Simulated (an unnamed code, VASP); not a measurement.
# LaFeO3: VASP beside the unnamed code

Aim: how closely do two programs agree when they are given the same cell, functional and k mesh? The cell is taken from a series of runs on this material, whose earlier steps may have relaxed, scaled, displaced or heated it; both programs get it as it stands.

Calculated with the unnamed code; plane waves, with VASP 6.6.1 beside it; PBE0.

In doubt: where a d or f shell is part filled, a hybrid can land on a higher state, so the values of those runs are not to be relied on.

**1. Starting point**

Symmetry: R-3c, No. 167, trigonal system. Conventional cell: a = 5.629 Å, b = 5.629 Å, c = 13.683 Å, α = 90.00°, β = 90.00°, γ = 120.00°. Nearest to La lie 9 O at 2.37 to 2.83 Å. Fe has 6 O at 2.03 Å nearest. Nearest to O lie 2 Fe at 2.03 Å and 3 La at 2.37 to 2.83 Å. Farther neighbours and most contacts between anions are not listed.

**2. The unnamed code: single point, PBE0**

The unnamed code runs on its default PAW (the set named soft_2) files.

With cell and atoms fixed, the geometry can't cause a difference; cores, projectors, grids and the points listed under the comparison can.

Input file input.yaml:

```yaml
crystal:
  lattice:
    - [2.81436, 1.6248715036, 4.5609433333]
    - [-2.81436, 1.6248715036, 4.5609433333]
    - [0.0, -3.2497430072, 4.5609433333]
  atoms:
    - { symbol: La, position: [0.75, 0.75, 0.75] }
    - { symbol: La, position: [0.25, 0.25, 0.25] }
    - { symbol: Fe, position: [0.5, 0.5, 0.5], spin: 4.0 }
    - { symbol: Fe, position: [0.0, 0.0, 0.0], spin: 4.0 }
    - { symbol: O, position: [0.8282429231, 0.25, 0.6717570769] }
    - { symbol: O, position: [0.25, 0.6717570769, 0.8282429231] }
    - { symbol: O, position: [0.6717570769, 0.8282429231, 0.25] }
    - { symbol: O, position: [0.1717570769, 0.75, 0.3282429231] }
    - { symbol: O, position: [0.75, 0.3282429231, 0.1717570769] }
    - { symbol: O, position: [0.3282429231, 0.1717570769, 0.75] }
magnetization:
  spin_polarized: true
kpoints:
  mp_grid: { grid: [4, 4, 4] }
scf:
  lower_state_search: "off"
  occupations: { method: fermi_dirac, width: 0.02 }
hamiltonian:
  xc: pbe0
output:
  efg:
    contact_densities: true
    quadrupole_moments_barn: { La: 0.206, O: -0.02558 }
  forces: false
```

Run with:

```sh
> dft run input.yaml --threads 4 --pin off --max-ram 8192MiB --backend cpu --events-out ev --progress --plain --runs-dir out
```

Numbers of over 12 decimals in the logs are rounded to 6 here.

Output:

```text
La: output.efg is read without spin–orbit coupling, which moves field gradients at and beside such atoms by some per cent and up to a factor of two; PAW files take it under magnetization.noncollinear and magnetization.spin_orbit
Engine: dft, aarch64-unknown-linux-gnu
Pseudopotentials: kind: paw
Pseudopotential: La, paw, valence charge 11, recommended cutoff 420 eV (normal), La.paw
Pseudopotential: Fe, paw, valence charge 16, recommended cutoff 420 eV (normal), Fe.paw
Pseudopotential: O, paw, valence charge 6, recommended cutoff 420 eV (normal), O.paw
Functional definition: PBE0
  parameter a = 0.25
  parameter kappa = 0.804
  parameter beta = 0.066725
  exchange = (1 - a)*pbe_x(kappa = kappa, mu = beta*pi^2/3) + a*exact_x
  correlation = pbe_c(beta = beta)
Crystal: 10 atoms, lattice volume = 125.142 Å³
Basis set: ecut = 420 eV, 2439 PW (Γ)
Bands: 59, of which v1, the nominal top of the filled ones, is band 45 counted from 1 (44 counted from 0)
Symmetry: 12 space group operations
Space group: R-3c (ITA 167), of the structure as read, at distance tolerance 5.0e-5 Å
Magnetic group: BNS 167.103 (UNI 1333), of the structure as read, at distance tolerance 5.0e-5 Å
k-points: 13 of 64
Non-local potential: La, projectors of the file, l = 0: 3, l = 1: 2, l = 2: 2, l = 3: 3
Non-local potential: Fe, projectors of the file, l = 0: 3, l = 1: 2, l = 2: 3, l = 3: 1
Non-local potential: O, projectors of the file, l = 0: 2, l = 1: 2, l = 2: 1
PAW form: soft (Blöchl's): semilocal exchange-correlation on the pseudo side does not see the compensation charge
PAW frozen core: La, regenerated for the run's functional, and the local potential with it (the file was generated under x = pbe(κ = 0.804, μ = 0.219515), c = pbe(β = 0.066725))
PAW frozen core: Fe, regenerated for the run's functional, and the local potential with it (the file was generated under x = pbe(κ = 0.804, μ = 0.219515), c = pbe(β = 0.066725))
PAW frozen core: O, regenerated for the run's functional, and the local potential with it (the file was generated under x = pbe(κ = 0.804, μ = 0.219515), c = pbe(β = 0.066725))
PAW one-centre angular grid: La, 590 points (default); XC on 64 Gauss nodes
PAW one-centre angular grid: Fe, 590 points (default); XC on 64 Gauss nodes
PAW one-centre angular grid: O, 110 points (default); XC on 64 Gauss nodes
Initial density: superposition of atomic densities (chi_scale 0.1, normalization cell, long waves kept (reshape's long-wave potential 0.00 eV rms))
Starting moments: Σ|m| = 8 μB on 2 of 10 sites
Initial wavefunctions: pseudopotential atomic-orbital guess
Functional: x = pbe(κ = 0.804, μ = 0.219515), c = pbe(β = 0.066725), warm-up for x = 0.75 pbe(κ = 0.804, μ = 0.219515) + 0.25 exact, c = pbe(β = 0.066725)
iter 1 solved again at ethr=1.08e-2 eV; its pass at ethr=1.00e-1 eV (dr2=9.69e0 eV) is discarded
SCF iter   1: F=—  HF=-24875.403038 eV  |F-HF|=—  |Δ(HF+E_count)|=         —  Δρ=6.70e-2 (↑3.54e-2 ↓6.70e-2)  dr2=9.58e0  dr2_m=7.14e-1  M=7.143 μB ∫|m|=7.154 μB  β_m=0.30  ethr=1.08e-2  ⟨swp⟩=2.5  Hψ=7140  notcnv=0
preconditioner: auto → Kerker (q_TF=auto, 2.582 Å⁻¹)  [metal: Δε(μ)=0.006 eV  Ē_g=9.444 eV  σ=0.020 eV  W_gap=0.07  n_scr=26 (ndim 8)  ℏωp=27.8 eV  f_vac=0.000  D(μ)=11.60/eV (n_scr^D=136)]
spin=Collinear: Kerker preconditioning applied to the charge; magnetization (m = ρ↑ − ρ↓) channel mixes plain (no charge-response kernel on spin).
SCF iter   2: F=—  HF=-24874.290810 eV  |F-HF|=—  |Δ(HF+E_count)|=    1.11e0  Δρ=2.10e-2 (↑1.94e-2 ↓2.10e-2)  dr2=2.20e0  dr2_m=6.36e-2  M=7.994 μB ∫|m|=7.998 μB  β_m=0.30  ethr=1.06e-2  ⟨swp⟩=3.5  Hψ=3300  notcnv=0
SCF iter   3: F=—  HF=-24874.354443 eV  |F-HF|=—  |Δ(HF+E_count)|=   6.36e-2  Δρ=1.55e-2 (↑1.55e-2 ↓1.35e-2)  dr2=9.50e-1  dr2_m=4.69e-2  M=7.908 μB ∫|m|=7.915 μB  β_m=0.30  ethr=2.44e-3  ⟨swp⟩=5.7  Hψ=3642  notcnv=0
Mixer restart at iter 3: flushing history
spin-set hold released at iteration 3 (the charge has settled, or the pull on large starting moments outlasts its swing): the magnetisation degrees of freedom join the quasi-Newton model from the next iteration; the mixer history was flushed
SCF iter   4: F=—  HF=-24874.383599 eV  |F-HF|=—  |Δ(HF+E_count)|=   2.92e-2  Δρ=1.25e-2 (↑1.25e-2 ↓1.08e-2)  dr2=5.58e-1  dr2_m=4.20e-2  M=7.805 μB ∫|m|=7.816 μB  β_m=0.64  ethr=1.06e-3  ⟨swp⟩=5.5  Hψ=3344  notcnv=0
SCF iter   5: F=—  HF=-24874.439001 eV  |F-HF|=—  |Δ(HF+E_count)|=   5.54e-2  Δρ=6.28e-3 (↑6.28e-3 ↓4.53e-3)  dr2=1.19e-1  dr2_m=1.78e-3  M=7.665 μB ∫|m|=7.697 μB  β_m=0.60  ethr=6.19e-4  ⟨swp⟩=8.2  Hψ=4902  notcnv=0  defer=19
SCF iter   6: F=—  HF=-24874.431280 eV  |F-HF|=—  |Δ(HF+E_count)|=   7.72e-3  Δρ=3.84e-3 (↑2.12e-3 ↓3.84e-3)  dr2=3.18e-2  dr2_m=1.48e-3  M=7.656 μB ∫|m|=7.688 μB  β_m=0.58  ethr=1.32e-4  ⟨swp⟩=6.6  Hψ=4234  notcnv=0  defer=10
[...]
SCF iter   3: F=—  HF=-24880.603486 eV  |F-HF|=—  |Δ(HF+E_count)|=   6.39e-7  Δρ=1.17e-5 (↑1.17e-5 ↓9.68e-6)  dr2=9.37e-6  dr2_m=1.02e-7  M=10.000 μB ∫|m|=10.100 μB  β_m=0.70  ethr=2.30e-9  ⟨swp⟩=3.2  Hψ=3189  notcnv=0
SCF iter   4: F=—  HF=-24880.603530 eV  |F-HF|=—  |Δ(HF+E_count)|=   4.42e-5  Δρ=4.42e-5 (↑2.71e-5 ↓4.42e-5)  dr2=1.52e-6  dr2_m=1.27e-6  M=10.000 μB ∫|m|=10.100 μB  β_m=0.70  ethr=6.73e-11  ⟨swp⟩=8.3  Hψ=7541  notcnv=0  defer=161
[...]
Frozen-core exchange: fock
SCF iter   1: F=—  HF=-24880.603537 eV  |F-HF|=—  |Δ(HF+E_count)|=         —  Δρ=4.84e-6 (↑4.32e-6 ↓4.84e-6)  dr2=6.25e-8  dr2_m=6.78e-9  M=10.000 μB ∫|m|=10.099 μB  β_m=0.30  ethr=1.90e-9  ⟨swp⟩=13.0  Hψ=5190  notcnv=0
preconditioner: auto → none  [insulator: Δε(μ)=2.854 eV  Ē_g=14.830 eV  σ=0.020 eV  W_gap=1.00  n_scr=26 (ndim 8)  ℏωp=27.8 eV  f_vac=0.000  D(μ)=0.00/eV (n_scr^D=0)]
iter 2 solved again at ethr=2.43e-12 eV; its pass at ethr=6.86e-11 eV (dr2=2.19e-9 eV) is discarded
SCF iter   2: F=-24880.603537 eV  HF=-24880.603537 eV  |F-HF|=2.52e-9  |Δ(HF+E_count)|=   7.52e-9  Δρ=2.00e-6 (↑2.00e-6 ↓1.59e-6)  dr2=2.64e-9  dr2_m=2.37e-9  M=10.000 μB ∫|m|=10.099 μB  ethr=3.14e-12 (applied; sched 2.43e-12)  ⟨swp⟩=4.6  Hψ=7150  notcnv=0
eigensolver tolerance schedule: the retry pair's looser diagonalisation over-reported the residual by 0.10 of it (diagonalisation noise at 0.10 of the residual, at the tolerance the schedule requests for it); recorded, not acted on — ethr = c·dr2/N_el stays at c = 1.0e-1
SCF 6 converged in 2 iterations: F = -24880.603537 eV  dr2 = 2.64e-9
hybrid outer 5: dexx = +4.848e-9 eV, tail = 2.57e-8 eV, Δε = 1.22e-4 eV (about 6.13e-5 eV left of the loop's levels)
this state was not tested for a lower state beside it, because the functional holds exact exchange (a hybrid, or Hartree-Fock), whose exchange loop this test does not read (fock_operator); the stability check (scf.self_checks: high) cannot read this state: a pseudopotential is PAW: the check reads norm-conserving sets alone
hybrid SCF converged: 5 outer / 31 inner (+14 warm-up), last move |dexx| = 4.85e-9 eV, tail = 2.57e-8 eV
Magnetization: 10.0000 μB (50.0000 up, 40.0000 down)
Absolute magnetization: 10.0999 μB (∫|ρ↑−ρ↓|, with the PAW one-centre terms)
Spin contamination: 0.0164 ħ² per cell (⟨S²⟩ above its minimum at these occupations)
Per-site moments (μB) at R_I (Å): [(-8.133507607321766e-5, 0.979255), (-8.133507607333778e-5, 0.979255), (4.079439, 0.838736), (4.079439, 0.838736), (0.211604, 0.838736), (0.211604, 0.838736), (0.211604, 0.838736), (0.211604, 0.838736), (0.211604, 0.838736), (0.211604, 0.838736)]
Free energy (F): -24880.603537 eV
Frozen-core exchange: fock
Harris-Foulkes:  -24880.603537 eV  (|F-HF|=2.52e-9)
Internal energy: -24880.603537 eV  (E = F + TS)
E sigma→0 (E₀):  -24880.603537 eV
Fermi energy:    12.281639 eV
--- Per-component energies (eV) ---
  E_band       = -848.167969
  E_kinetic    = 2105.908174
  E_local      = -8152.085354  (includes V_loc(G=0)·N_el)
  E_nonlocal   = 924.182289
  E_hartree    = 3306.613966
  E_xc         = -736.747886
  E_vxc        = -894.893446  (∫ρ·V_xc dr)
  E_exx        = -350.154389  (= α·E_x^exact, valence–valence)
  E_paw        = -14388.477172  (= ΣΔE_a)
  E_vpaw       = -744.211337  (= ΣTr[D̂ρ^β])
  E_aug_tail   = 0.015380  (compensation charges beyond the density's cutoff)
  E_ewald      = -7588.940158
  E_core_change = -0.918386  (= ΣΔE_core)
  E_smearing   = -0.000000  (= −TS)
  E_closure    = 0.000000  (closes the sum)
  Σ components = -24880.603537   (vs F -24880.603537, Δ=-3.64e-12)
--- PAW observables at the nuclei: V_zz in 10²¹ V/m², potentials from the cell's mean, atoms counted from 1 ---
  atom   1  La V_zz =   +14.264532   η = 0.0000   by run symmetry: allowed   C_q = +71.0525 MHz
            electrostatic potential = -9876.770517 V   contact ρ = 2243421.759035 e/Å³   contact ρ_s (e/Å³): all electrons +0.090746, valence +0.088125
  atom   2  La V_zz =   +14.264532   η = 0.0000   by run symmetry: allowed   C_q = +71.0525 MHz
            electrostatic potential = -9876.770517 V   contact ρ = 2243421.759035 e/Å³   contact ρ_s (e/Å³): all electrons +0.090746, valence +0.088125
  atom   3  Fe V_zz =    +0.824626   η = 0.0000   by run symmetry: allowed
            electrostatic potential = -3205.752974 V   contact ρ = 100471.719731 e/Å³   contact ρ_s (e/Å³): all electrons -4.915958, valence +6.455750
  atom   4  Fe V_zz =    +0.824626   η = 0.0000   by run symmetry: allowed
            electrostatic potential = -3205.752974 V   contact ρ = 100471.719731 e/Å³   contact ρ_s (e/Å³): all electrons -4.915958, valence +6.455750
  atom   5  O  V_zz =    +2.810826   η = 0.7055   by run symmetry: allowed   C_q = -1.7386 MHz
            electrostatic potential = -628.688287 V   contact ρ = 2153.253071 e/Å³   contact ρ_s (e/Å³): all electrons +1.367873, valence +1.700817
  atom   6  O  V_zz =    +2.810826   η = 0.7055   by run symmetry: allowed   C_q = -1.7386 MHz
            electrostatic potential = -628.688287 V   contact ρ = 2153.253071 e/Å³   contact ρ_s (e/Å³): all electrons +1.367873, valence +1.700817
  atom   7  O  V_zz =    +2.810826   η = 0.7055   by run symmetry: allowed   C_q = -1.7386 MHz
            electrostatic potential = -628.688287 V   contact ρ = 2153.253071 e/Å³   contact ρ_s (e/Å³): all electrons +1.367873, valence +1.700817
  atom   8  O  V_zz =    +2.810826   η = 0.7055   by run symmetry: allowed   C_q = -1.7386 MHz
            electrostatic potential = -628.688287 V   contact ρ = 2153.253071 e/Å³   contact ρ_s (e/Å³): all electrons +1.367873, valence +1.700817
  atom   9  O  V_zz =    +2.810826   η = 0.7055   by run symmetry: allowed   C_q = -1.7386 MHz
            electrostatic potential = -628.688287 V   contact ρ = 2153.253071 e/Å³   contact ρ_s (e/Å³): all electrons +1.367873, valence +1.700817
  atom  10  O  V_zz =    +2.810826   η = 0.7055   by run symmetry: allowed   C_q = -1.7386 MHz
            electrostatic potential = -628.688287 V   contact ρ = 2153.253071 e/Å³   contact ρ_s (e/Å³): all electrons +1.367873, valence +1.700817
--- Band table (eV; the first three rows and the last of 26) ---
  k-point 0 ↑: bands = [... 41 lower, 8.1630, 8.1763, 8.5710, 8.5710, 8.8657, 8.8657, 9.0873, 10.8418, ... 4 higher]
  k-point 1 ↑: bands = [... 41 lower, 8.2297, 8.3547, 8.4279, 8.6526, 8.7511, 9.0955, 9.2140, 10.3587, ... 4 higher]
  k-point 2 ↑: bands = [... 41 lower, 8.0970, 8.3429, 8.3429, 8.6389, 8.6389, 9.5614, 9.5614, 9.6843, ... 4 higher]
  k-point 12 ↓: bands = [... 41 lower, 14.6191, 14.6780, 14.6780, 14.6780, 14.6780, 15.9296, 15.9296, 15.9296, ... 4 higher]
  guard bands above this table: 6 of the run's 59 bands. The solve was not asked for them (output.publish_guard_bands: true or output.eigenvalues: true publishes all)
```

Run time: 2 min. Hardware: 4 threads of Arm Neoverse V1, shared host; peak memory 2.5 GiB.

In the SCF lines HF is the Harris–Foulkes energy and dr2 the Hartree energy of the density residual, in eV; the loop may stop once dr2 is under the threshold and the program's other checks hold. Hψ counts applications of the Hamiltonian.

[end of part 1 of 2]

[Lines on the potential files, build, host, timing and source positions are cut from VASP's logs without a mark.]

[Logs are printed without paths, hosts, clocks, repeated set-up lines and the standing remarks that a program may print on its own settings, such as how far it seeks lower states.]

[Hosts, paths, dates, database ids (printed as entryN), source tags and the programs' standing remarks are cut or masked in the printed files.]

[VASP runs that did not converge can be left out without a line of their own.]
